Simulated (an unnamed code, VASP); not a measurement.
# BAs in two plane-wave programs, part 2 of 2

Aim: how closely do two programs agree when they are given the same cell, functional and k mesh? The cell is taken from a series of runs on this material, whose earlier steps may have relaxed, scaled, displaced or heated it; both programs get it as it stands.

VASP 6.6.1 and the unnamed code.

So far: Set-up; the unnamed code: relaxation of cell and atoms, LDA; VASP: relaxation of cell and atoms, LDA; Differences.

### 5. VASP: zone-centre phonons, LDA

Level of this step: LDA; plane waves and PAW (B, As) (VASP).

Second derivatives magnify differences that forces hide, and they need a tight electronic threshold.

The input, INCAR:

```
SYSTEM = BAs
PREC = Accurate
ENCUT = 500
EDIFF = 1E-08
NELM = 120
ISMEAR = 0
SIGMA = 0.01
LREAL = .FALSE.
ALGO = Normal
GGA = CA
NBANDS = 14
LORBIT = 11
LWAVE = .FALSE.
LCHARG = .FALSE.
ISIF = 2
IBRION = 8
LEPSILON = .TRUE.
LASPH = .TRUE.
GGA_COMPAT = .FALSE.
EFERMI = MIDGAP
KPAR = 2
```

The input, POSCAR:

```
BAs
1.0
    3.3289308265      0.0000000000      0.0000000000
   -1.6644654132      2.8829386632      0.0000000000
    0.0000000000      0.0000000000      5.5136134845
B As
2 2
Direct
    0.3333333333      0.6666666667      0.3745358752
    0.6666666667      0.3333333333      0.8745358752
    0.3333333333      0.6666666667      0.0004631248
    0.6666666667      0.3333333333      0.5004631248
```

The input, KPOINTS:

```
Automatic mesh
0
Gamma
9 9 6
0 0 0
```

The projector-augmented-wave data sets are B and As (LDA family, release 64).

Launch:

```console
$ mpirun -np 2 vasp_std
```

Numbers of over 12 decimals in the logs are rounded to 6 here.

Output:

```text
[... set-up lines as in an earlier step ...]
 entering main loop
       N       E                     dE             d eps       ncg     rms          rms(c)
DAV:   1     0.389444823797E+02    0.38944E+02   -0.66502E+03  1344   0.965E+02
DAV:   2    -0.244970357235E+02   -0.63442E+02   -0.57975E+02  1866   0.162E+02
DAV:   3    -0.273722587390E+02   -0.28752E+01   -0.28532E+01  1842   0.344E+01
DAV:   4    -0.273917341882E+02   -0.19475E-01   -0.19470E-01  1520   0.315E+00
[...]
DAV:  11    -0.258208422053E+02    0.46686E-05   -0.20467E-05  1710   0.333E-02    0.154E-02
DAV:  12    -0.258208421362E+02    0.69067E-07   -0.22607E-06  1688   0.887E-03    0.928E-04
DAV:  13    -0.258208421347E+02    0.15475E-08   -0.92634E-08  1644   0.181E-03
   1 F= -.25820842E+02 E0= -.25820842E+02  d E =0.000000E+00
 Linear response reoptimize wavefunctions to high precision
DAV:   1    -0.258208421237E+02    0.11022E-07   -0.14765E-08  1608   0.732E-04
DAV:   2    -0.258208421238E+02   -0.87198E-10   -0.82698E-10   954   0.200E-04
 Linear response G [H, r] |phi>, progress :
  Direction:   1
[...]
RMM:  12    -0.385688633124E-01   -0.98838E-09    0.74927E-06  7480   0.376E-05    0.281E-08
 first order change of Fermi-energy  -0.12449E+01
 force on displaced ion       3 direction 1 : -17.526  -0.004   0.000
 Born effective charge ion    3 direction 1 :   0.571  -0.000   0.000
 Linear response progress:
  Degree of freedom:   4/  4
       N       E                     dE             d eps       ncg     rms          rms(c)
RMM:   1    -0.613000904248E-01   -0.61300E-01    0.83746E-02  4160   0.141E+00
RMM:   2    -0.574381008081E-01    0.38620E-02   -0.91406E-04  2846   0.327E-01    0.108E-01
RMM:   3    -0.572693621540E-01    0.16874E-03   -0.15221E-04  2896   0.870E-02    0.564E-02
RMM:   4    -0.571562502731E-01    0.11311E-03   -0.15850E-04  3065   0.432E-02    0.210E-02
[...]
RMM:  10    -0.571330220036E-01    0.58504E-07    0.97140E-08  3306   0.634E-05    0.423E-06
RMM:  11    -0.571330504775E-01   -0.28474E-07   -0.16075E-07  3324   0.393E-05    0.129E-06
RMM:  12    -0.571330548816E-01   -0.44041E-08   -0.38148E-08  2904   0.343E-05    0.420E-07
 first order change of Fermi-energy   0.13787E+01
 force on displaced ion       3 direction 3 :  -0.000  -0.000 -22.337
 Born effective charge ion    3 direction 3 :   0.000  -0.000   0.607
 Born effective charges drift removed
 Linear response finished
```

From OUTCAR (step 5):

```text
 POSITION                                       TOTAL-FORCE (eV/Angst)
 -----------------------------------------------------------------------------------
     -0.00000      1.92196      2.06505         0.000000      0.000000     -0.004212
      1.66447      0.96098      4.82185        -0.000000     -0.000000     -0.004212
     -0.00000      1.92196      0.00255        -0.000000      0.000000      0.004212
      1.66447      0.96098      2.75936         0.000000     -0.000000      0.004212
 -----------------------------------------------------------------------------------
    total drift:                                0.000000      0.000000      0.000114

 MACROSCOPIC STATIC DIELECTRIC TENSOR (including local field effects in DFT)
 ------------------------------------------------------
           9.469473     0.000000     0.000000
           0.000000     9.469473     0.000000
           0.000000     0.000000     9.875675
 ------------------------------------------------------

 MACROSCOPIC STATIC DIELECTRIC TENSOR IONIC CONTRIBUTION
 ------------------------------------------------------
           0.139086     0.000000    -0.000000
           0.000000     0.139086    -0.000000
          -0.000000    -0.000000     0.149700
 ------------------------------------------------------

[... 1 part as in an earlier step ...]
```

### 6. The unnamed code: zone-centre phonons, LDA

The same cell, functional (in two slightly different forms) and mesh now go to the unnamed code, which takes its cutoff from its data sets.

The cell is taken from a series of runs on this material, whose earlier steps may have relaxed, scaled, displaced or heated it; both programs get it as it stands.

The input, input.yaml:

```yaml
crystal:
  lattice:
    - [3.3289308265, 0.0, 0.0]
    - [-1.6644654132, 2.8829386632, 0.0]
    - [0.0, 0.0, 5.5136134845]
  atoms:
    - { symbol: B, position: [0.3333333333, 0.6666666667, 0.3745358752] }
    - { symbol: B, position: [0.6666666667, 0.3333333333, 0.8745358752] }
    - { symbol: As, position: [0.3333333333, 0.6666666667, 0.0004631248] }
    - { symbol: As, position: [0.6666666667, 0.3333333333, 0.5004631248] }
kpoints:
  mp_grid: { grid: [9, 9, 6] }
hamiltonian:
  xc: lda
scf:
  occupations: { method: fixed }
output:
  eigenvalues: true
phonons:
  method: dfpt
  dielectric: true
  rigid_motions: translations
```

Launch:

```console
$ dft run input.yaml --threads 2 --pin off --max-ram 5120MiB --backend cpu --events-out ev --progress --plain --runs-dir out
```

Output:

```text
[...]
Crystal: 4 atoms, lattice volume = 52.915 Å³
Basis set: ecut = 420 eV, 1051 PW (Γ), exchange–correlation on 48×48×80 points (8 copies of the dense FFT grid, shifted against one another)
Bands: 22, of which v1, the nominal top of the filled ones, is band 18 counted from 1 (17 counted from 0)
Symmetry: 12 space group operations
k-points: 140 of 486 (irreducible under 2 space group operations, time reversal used)
[...]
optical modes at Γ + LO–TO along q̂ = [1.0000, 0.0000, 0.0000]:
      ω (cm⁻¹)  modes    IR ((D/Å)²/amu)
[...]
optical modes at Γ + LO–TO along q̂ = [0.0000, 1.0000, 0.0000]:
      ω (cm⁻¹)  modes    IR ((D/Å)²/amu)
[...]
optical modes at Γ + LO–TO along q̂ = [0.0000, 0.0000, 1.0000]:
      ω (cm⁻¹)  modes    IR ((D/Å)²/amu)
[...]
672.89      2             0.0000
        696.82      1             1.5711
        699.35      2             3.0527
        713.79      1             0.0000
[key lines of the parts left out:]
SCF converged after 8 iterations
Free energy (F): -9847.026644 eV
Fermi energy:    11.559188 eV
```

Wall time 72 s (2 threads of Intel Xeon 6975P-C (Granite Rapids), shared host).

### 7. Side by side

What differs besides the data sets and the points named for the pairs above, as far as they apply: VASP's response is taken on the typed mesh, the unnamed code refines its own for the field response alone; the data sets hold 36 valence electrons in the unnamed code (on its default PAW (the set named soft_2) files) and 16 in VASP; VASP's log repeats an internal error in its field response. Total energies have different zeros and are not compared.

Both answers:

| quantity | unnamed code | VASP | difference |
| --- | --- | --- | --- |
| ε∞ xx | 9.31 | 9.47 | -1.64 % |
| ε∞ yy | 9.31 | 9.47 | -1.64 % |
| ε∞ zz | 9.92 | 9.88 | +0.42 % |
| Born charge of B1 (mean of the diagonal) (e) | -0.56 | -0.60 | +0.04 |
| Born charge of As3 (mean of the diagonal) (e) | 0.56 | 0.60 | -0.04 |
| optical mode 1 to 2 (cm⁻¹) | 133.4 | 132.6 | +0.63 % |
| optical mode 3 (cm⁻¹) | 314.4 | 317.7 | -1.03 % |
| optical mode 4 to 5 (cm⁻¹) | 672.9 | 678.2 | -0.79 % |
| optical mode 6 (cm⁻¹) | 692.2 | 696.8 | -0.66 % |
| optical mode 7 to 8 (cm⁻¹) | 699.4 | 704.7 | -0.76 % |
| optical mode 9 (cm⁻¹) | 713.8 | 718.8 | -0.70 % |

Modes are paired by rising frequency, not by their patterns, so a pair may set unlike modes beside each other; they are those without the splitting of longitudinal modes.

### 8. Results

```yaml
difference_in_volume_relaxation_of_cell_and_atoms_lda: -0.64 %
r_m_s_difference_of_the_optical_zone_centre_modes_each_program_s_sorted_by_frequency_zone_centre_phonons_lda: 4.4 cm⁻¹
difference_in_eps_infinity_xx_zone_centre_phonons_lda: -1.6 %
```

In words: The difference in volume is -0.64 % (relaxation of cell and atoms, LDA), within the 1.2 % picked in this series as the mark of a large difference, as far as the stopping tolerances let one tell. The data sets hold unlike numbers of valence electrons (36 in the unnamed code and 16 in VASP), so part of the differences may come from the potentials. Among the rows given in per cent, the largest difference of the zone-centre phonons, LDA pair is in ε∞ xx, -1.6 %. 1 further pair of this series is not shown here. Such differences can come from data sets, numerical settings and the points named under the comparisons, not from the functional's error against experiment.

[Lines on the potential files, build, host, timing and source positions are cut from VASP's logs without a mark.]

[Logs are printed without paths, hosts, clocks, repeated set-up lines and the standing remarks that a program may print on its own settings, such as how far it seeks lower states.]

[Hosts, paths, dates, database ids (printed as entryN), source tags and the programs' standing remarks are cut or masked in the printed files.]

[VASP runs that did not converge can be left out without a line of their own.]
